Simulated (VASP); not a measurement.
# LaSi3Ir (I4mm) in VASP: notebook

The runs below take LaSi3Ir through single point, with r2SCAN.

Program: VASP 6.6.1. These are calculated values, not measurements. Logs are shortened: lines on timing, memory, paths and dates and some standing lists are left out, and cuts for length are marked.

## 1. The cell of the first run

Symmetry: I4mm, No. 107, tetragonal system. The conventional cell has a = 4.287 Å, b = 4.287 Å, c = 9.874 Å, α = 90.00°, β = 90.00°, γ = 90.00°. La (site symmetry 4mm) has 13 Si at 3.15 to 4.09 Å and 5 Ir at 3.40 Å within 4.1 Å. Within 3.2 Å of Si (site symmetry 2mm) lie 2 Ir at 2.39 Å and 6 Si at 2.61 to 3.03 Å and 2 La at 3.17 Å. Within 3.2 Å of Si (site symmetry 4mm) lie 1 Ir at 2.38 Å and 4 Si at 2.61 Å and 4 La at 3.15 Å. Ir (site symmetry 4mm) has 5 Si at 2.38 to 2.39 Å within 3.2 Å.

## 2. Single point, r2SCAN

File POSCAR:

```
LaSi3Ir
1.0
   -2.1434212684      2.1434212684      4.9368417568
    2.1434212684     -2.1434212684      4.9368417568
    2.1434212684      2.1434212684     -4.9368417568
La Si Ir
1 3 1
Direct
   -0.0015609994     -0.0015609994      0.0000000000
    0.7618782036      0.2618782036      0.5000000000
    0.2618782036      0.7618782036      0.5000000000
    0.4128836199      0.4128836199      0.0000000000
    0.6544209722      0.6544209722      0.0000000000
```

File INCAR.step1:

```
ALGO = Normal
EDIFF = 1E-4
ENCUT = 520
GGA = PE
ISMEAR = 0
LASPH = T
LCHARG = F
LREAL = F
LWAVE = T
NBANDS = 24
NELM = 100
PREC = Accurate
SIGMA = 0.1
```

File INCAR.step2:

```
ALGO = Normal
EDIFF = 1E-6
ENCUT = 520
ISIF = 2
ISMEAR = 0
ISTART = 1
LASPH = T
LCHARG = F
LMIXTAU = T
LREAL = F
LWAVE = F
METAGGA = R2SCAN
NBANDS = 24
NELM = 100
PREC = Accurate
SIGMA = 0.1
```

File KPOINTS:

```
k-points
0
Gamma
  12 12 12
```

Potentials or basis: VASP PAW PBE potentials, release 64 (La, Si, Ir).

Launch:

```sh
$ cat potpaw_PBE.64/La/POTCAR potpaw_PBE.64/Si/POTCAR potpaw_PBE.64/Ir/POTCAR > POTCAR
$ cp INCAR.step1 INCAR
$ mpirun -np 1 vasp_std > vasp.out
$ cp INCAR.step2 INCAR
$ mpirun -np 1 vasp_std > vasp.out
```

OUTCAR:

```text
EDIFF = 1E-6
   ENCUT = 520
   ISIF = 2
   ISMEAR = 0
   ISTART = 1
   LASPH = T
   LREAL = F
   METAGGA = R2SCAN
   NELM = 100
   PREC = Accurate

 ion  position               nearest neighbor table
   1  0.998  0.998  0.000-   4 3.15   4 3.15   4 3.15   4 3.15   2 3.17   3 3.17   3 3.17   2 3.17
                             2 3.37   2 3.37   3 3.37   3 3.37   5 3.40   5 3.40   5 3.40   5 3.40
   2  0.762  0.262  0.500-   5 2.39   5 2.39   4 2.61   4 2.61   3 3.03   3 3.03   3 3.03   3 3.03
                             1 3.17   1 3.17   1 3.37   1 3.37
   3  0.262  0.762  0.500-   5 2.39   5 2.39   4 2.61   4 2.61   2 3.03   2 3.03   2 3.03   2 3.03
                             1 3.17   1 3.17   1 3.37   1 3.37
   4  0.413  0.413  0.000-   5 2.38   3 2.61   2 2.61   3 2.61   2 2.61   1 3.15   1 3.15   1 3.15
                             1 3.15
   5  0.654  0.654  0.000-   4 2.38   2 2.39   3 2.39   2 2.39   3 2.39   1 3.40   1 3.40   1 3.40
                             1 3.40   1 3.40

  LATTYP: Found a body centered tetragonal cell.
 ALAT       =     4.2868425368
 C/A-ratio  =     2.3032531353

  Lattice vectors:

 A1 = (  -2.1434212684,   2.1434212684,   4.9368417568)
 A2 = (   2.1434212684,  -2.1434212684,   4.9368417568)
 A3 = (   2.1434212684,   2.1434212684,  -4.9368417568)

Analysis of symmetry for initial positions (statically):
=====================================================================
 Subroutine PRICEL returns:
 Original cell was already a primitive cell.

 Routine SETGRP: Setting up the symmetry group for a
 body centered tetragonal supercell.

 Subroutine GETGRP returns: Found  8 space group operations
 (whereof  8 operations were pure point group operations)
 out of a pool of 16 trial point group operations.

The static configuration has the point symmetry C_4v.

Analysis of symmetry for dynamics (positions and initial velocities):
=====================================================================
 Subroutine PRICEL returns:
 Original cell was already a primitive cell.

 Routine SETGRP: Setting up the symmetry group for a
 body centered tetragonal supercell.

 Subroutine GETGRP returns: Found  8 space group operations
 (whereof  8 operations were pure point group operations)
 out of a pool of 16 trial point group operations.

The dynamic configuration has the point symmetry C_4v.

 Subroutine INISYM returns: Found  8 space group operations
 (whereof  8 operations are pure point group operations),
 and found     1 'primitive' translations

----------------------------------------------------------------------------------------

                                     Primitive cell

  volume of cell :      90.7244

  direct lattice vectors                    reciprocal lattice vectors
    -2.143421268  2.143421268  4.936841757     0.000000000  0.233271922  0.101279325
     2.143421268 -2.143421268  4.936841757     0.233271922  0.000000000  0.101279325
     2.143421268  2.143421268 -4.936841757     0.233271922  0.233271922  0.000000000

  length of vectors
     5.793178402  5.793178402  5.793178402     0.254309440  0.254309440  0.329896317

  position of ions in fractional coordinates (direct lattice)
     0.998439001  0.998439001  0.000000000
     0.761878204  0.261878204  0.500000000
     0.261878204  0.761878204  0.500000000
     0.412883620  0.412883620  0.000000000
     0.654420972  0.654420972  0.000000000

  ion indices of the primitive-cell ions
   primitive index   ion index
                 1           1
                 2           2
                 3           3
                 4           4
                 5           5

----------------------------------------------------------------------------------------

 KPOINTS: k-points

Automatic generation of k-mesh.
 Grid dimensions read from file:
 generate k-points for:   12   12   12

 Generating k-lattice:

  Cartesian coordinates                     Fractional coordinates (reciprocal lattice)
     0.000000000  0.019439327  0.008439944     0.083333333  0.000000000 -0.000000000
     0.019439327  0.000000000  0.008439944     0.000000000  0.083333333 -0.000000000
     0.019439327  0.019439327  0.000000000     0.000000000  0.000000000  0.083333333

  Length of vectors
     0.021192453  0.021192453  0.027491360

  Shift w.r.t. Gamma in fractional coordinates (k-lattice)
     0.000000000  0.000000000  0.000000000

 Subroutine IBZKPT returns following result:
 ===========================================

 Found    163 irreducible k-points:

 Following reciprocal coordinates:
            Coordinates               Weight
  0.000000  0.000000  0.000000      1.000000
  0.083333  0.000000 -0.000000      8.000000
  0.166667  0.000000  0.000000      8.000000
  0.250000  0.000000 -0.000000      8.000000
  0.333333  0.000000 -0.000000      8.000000
  0.416667  0.000000 -0.000000      8.000000
[... 16 lines left out ...]
  0.500000  0.166667 -0.000000     16.000000
 -0.416667  0.166667  0.000000     16.000000
 [... further k-points ...]
   k-points           NKPTS =    163   k-points in BZ     NKDIM =    163   number of bands    NBANDS=     24
   number of dos      NEDOS =    301   number of ions     NIONS =      5
   total plane-waves  NPLWV = 110592
   dimension x,y,z NGX =    48 NGY =   48 NGZ =   48
   dimension x,y,z NGXF=    96 NGYF=   96 NGZF=   96
   ions per type =               1   3   1
   NGX,Y,Z   is equivalent  to a cutoff of  13.77, 13.77, 13.77 a.u.
   NGXF,Y,Z  is equivalent  to a cutoff of  27.55, 27.55, 27.55 a.u.
 SYSTEM =  unknown system
   PREC   = accura    normal or accurate (medium, high low for compatibility)
   ISTART =      1    job   : 0-new  1-cont  2-samecut
   ICHARG =      0    charge: 1-file 2-atom 10-const
   ISPIN  =      1    spin polarized calculation?
   LNONCOLLINEAR =      F non collinear calculations
   LSORBIT =      F    spin-orbit coupling
   LASPH  =      T    aspherical Exc in radial PAW
   ENCUT  =  520.0 eV  38.22 Ry    6.18 a.u.  10.77 10.77 10.77*2*pi/ulx,y,z
   NELM   =    100;   NELMIN=  2; NELMDL=  0     # of ELM steps
   EDIFF  = 0.1E-05   stopping-criterion for ELM
   LREAL  =      F    real-space projection
   EDIFFG = 0.1E-04   stopping-criterion for IOM
   NSW    =      0    number of steps for IOM
   IBRION =     -1    ionic relax: 0-MD 1-quasi-New 2-CG
   NFREE  =      0    steps in history (QN), initial steepest desc. (CG)
   ISIF   =      2    stress and relaxation
   ISYM   =      2    0-nonsym 1-usesym 2-fastsym
   POTIM  = 0.5000    time-step for ionic-motion
   TEBEG  =    0.0;   TEEND  =   0.0 temperature during run
   PSTRESS=    0.0 pullay stress
   NELECT =      32.0000    total number of electrons
   NUPDOWN=      -1.0000    fix difference up-down
   EMIN   =  10.00;   EMAX   =-10.00  energy-range for DOS
   EFERMI =   0.00;   METHOD = LEGACY
   ISMEAR =     0;   SIGMA  =   0.10  broadening in eV -4-tet -1-fermi 0-gaus
   EFERMI_NEDOS =   21; number of points for ismear=-14 and -15
   IALGO  =     38    algorithm
   IMIX   =      4    mixing-type and parameters
     AMIX     =   0.40;   BMIX     =  1.00
     AMIX_MAG =   1.60;   BMIX_MAG =  1.00
  volume/ion in A,a.u.               =      18.14       122.45
  Fermi-wavevector in a.u.,A,eV,Ry     =   1.156689  2.185826 18.203646  1.337930
  Thomas-Fermi vector in A             =   2.293307
   LORBIT       =      0    0 simple, 1 ext, 2 COOP (PROOUT), +10 PAW based schemes
   METAGGA = R2SCAN    functional components
   LHFCALC =     F    Hartree Fock is set to
   AEXX    =    0.0000 exact exchange contribution
   IVDW    =     0    specifies the selected vdW correction
   LEPSILON=     F    determine dielectric tensor
   LRPA    =     F    only Hartree local field effects (RPA)
 non-spin polarized calculation
 Gauss-broadening in eV      SIGMA  =   0.10
  energy-cutoff  :      520.00
  volume of cell :       90.72
 maximum number of plane-waves:      2472
 NGX is ok and might be reduce to    48
   NGX = 21   NGY = 21   NGZ = 21

 number of electron      32.0000000 magnetization

 Free energy of the ion-electron system (eV)
  ---------------------------------------------------
  ext. energy  EPLUGINS =         0.00000000
  ---------------------------------------------------
  free energy    TOTEN  =      -112.94048158 eV

  energy without entropy =     -112.93220853  energy(sigma->0) =     -112.93634505

 E-fermi :   9.4913     XC(G=0): -11.8814

 val. band max:        9.4798441694   @ k =   0.0833   0.0833  -0.0000
 cond. band min:       9.4985984669   @ k =   0.5000   0.0000  -0.0000
 fundamental gap:      0.0187542975
 Fermi energy:         9.4912703119

 k-point     1 :       0.0000    0.0000    0.0000
  band No.  band energies     occupation
      1     -24.1152      2.00000
      2      -7.6698      2.00000
      3      -7.4062      2.00000
      4      -7.4062      2.00000
      5      -2.9852      2.00000
      6       2.3703      2.00000
[... 16 lines left out ...]
     23      12.3937      0.00000
     24      12.5389      0.00000

 k-point     2 :       0.0833    0.0000   -0.0000
  band No.  band energies     occupation
      1     -24.1139      2.00000
      2      -7.6705      2.00000
      3      -7.4370      2.00000
      4      -7.4038      2.00000
      5      -2.8954      2.00000
      6       2.2307      2.00000
[... 16 lines left out ...]
     23      12.4019      0.00000
     24      12.5425      0.00000

 k-point     3 :       0.1667    0.0000    0.0000
  band No.  band energies     occupation
      1     -24.1105      2.00000
      2      -7.6739      2.00000
      3      -7.5158      2.00000
      4      -7.3973      2.00000
      5      -2.6411      2.00000
      6       1.7328      2.00000
[... 16 lines left out ...]
     23      12.4201      0.00000
     24      12.5606      0.00000
[... 514 lines left out ...]
 k-point    23 :       0.5000    0.1667   -0.0000
  band No.  band energies     occupation
      1     -24.0924      2.00000
      2      -7.8027      2.00000
      3      -7.6334      2.00000
      4      -7.4548      2.00000
      5      -0.8971      2.00000
      6      -0.1225      2.00000
[... 16 lines left out ...]
     23      12.3838      0.00000
     24      12.4863      0.00000

 k-point    24 :      -0.4167    0.1667    0.0000
  band No.  band energies     occupation
      1     -24.0938      2.00000
      2      -7.7794      2.00000
      3      -7.6265      2.00000
      4      -7.4580      2.00000
      5      -1.2277      2.00000
      6       0.1776      2.00000
[... 16 lines left out ...]
     23      12.3857      0.00000
     24      12.5102      0.00000

 [... further k-points ...]
[... 5 lines left out ...]
  --------------------------------------------------------------------------------------
  -------------------------------------------------------------------------------------
  Total        0.0554124      0.0554124      0.0621933      0.0000000     -0.0000000      0.0000000
  in kB        0.9785732      0.9785732      1.0983230      0.0000000     -0.0000000      0.0000000
  external PRESSURE =       1.0184898 kB  Pullay stress =       0.0000000 kB

 VOLUME and BASIS-vectors are now :
 -----------------------------------------------------------------------------
  energy-cutoff  :      520.00
  volume of cell :       90.72
      direct lattice vectors                 reciprocal lattice vectors
    -2.143421268  2.143421268  4.936841757     0.000000000  0.233271922  0.101279325
     2.143421268 -2.143421268  4.936841757     0.233271922  0.000000000  0.101279325
     2.143421268  2.143421268 -4.936841757     0.233271922  0.233271922  0.000000000

 POSITION                                       TOTAL-FORCE (eV/Angst)
 -----------------------------------------------------------------------------------
      0.00000      0.00000      9.85827         0.000000      0.000000     -0.003523
      0.00000      2.14342      2.58570         0.000000      0.000000      0.035971
      2.14342      0.00000      2.58570         0.000000      0.000000      0.035971
      0.00000      0.00000      4.07668        -0.000000     -0.000000     -0.026296
      0.00000      0.00000      6.46155        -0.000000     -0.000000     -0.042124
 -----------------------------------------------------------------------------------
    total drift:                               -0.000005     -0.000005     -0.000324

  FREE ENERGIE OF THE ION-ELECTRON SYSTEM (eV)
  ---------------------------------------------------
  free  energy   TOTEN  =      -112.9404815796 eV

  energy  without entropy=     -112.9322085270  energy(sigma->0) =     -112.93634505
```

It took 1.7 h on 1 thread of AMD EPYC 7R43 (Zen 3), shared host; peak memory 0.65 GiB.

Results:

```
Free energy            : -112.9405 eV
Pressure               : 0.1 GPa
Largest force          : 0.042 eV/Å
Band gap on the k mesh : zero (band 16 reaches 10.33 eV, above the bottom of band 17 at 8.49 eV)
```

Forces in eV/Å, atoms in the order of the input:
```
La   0.000  0.000 -0.004
Si   0.000  0.000  0.036
Si   0.000  0.000  0.036
Si   0.000  0.000 -0.026
Ir   0.000  0.000 -0.042
```

Levels at points of the mesh, in eV from the Fermi level:
```
           k point  band 14  band 15  band 16  band 17  band 18  band 19
(0.00, 0.00, 0.00)    -1.74    -1.74     0.02     0.02     1.34     2.13
(0.50, 0.00, 0.00)    -2.32    -1.46    -0.64     0.01     1.80     2.20
(0.50, 0.50, 0.00)    -2.99    -2.30    -1.99     2.11     2.32     2.62
(0.50, 0.50, 0.50)    -2.38    -0.32     0.80     0.80     1.70     1.77
```

Caveat: the PAW data sets were made with another functional, which shifts forces and pressure a little; spin-orbit coupling is left out, which moves the levels of the heavy elements.

[end of part 1 of 2]
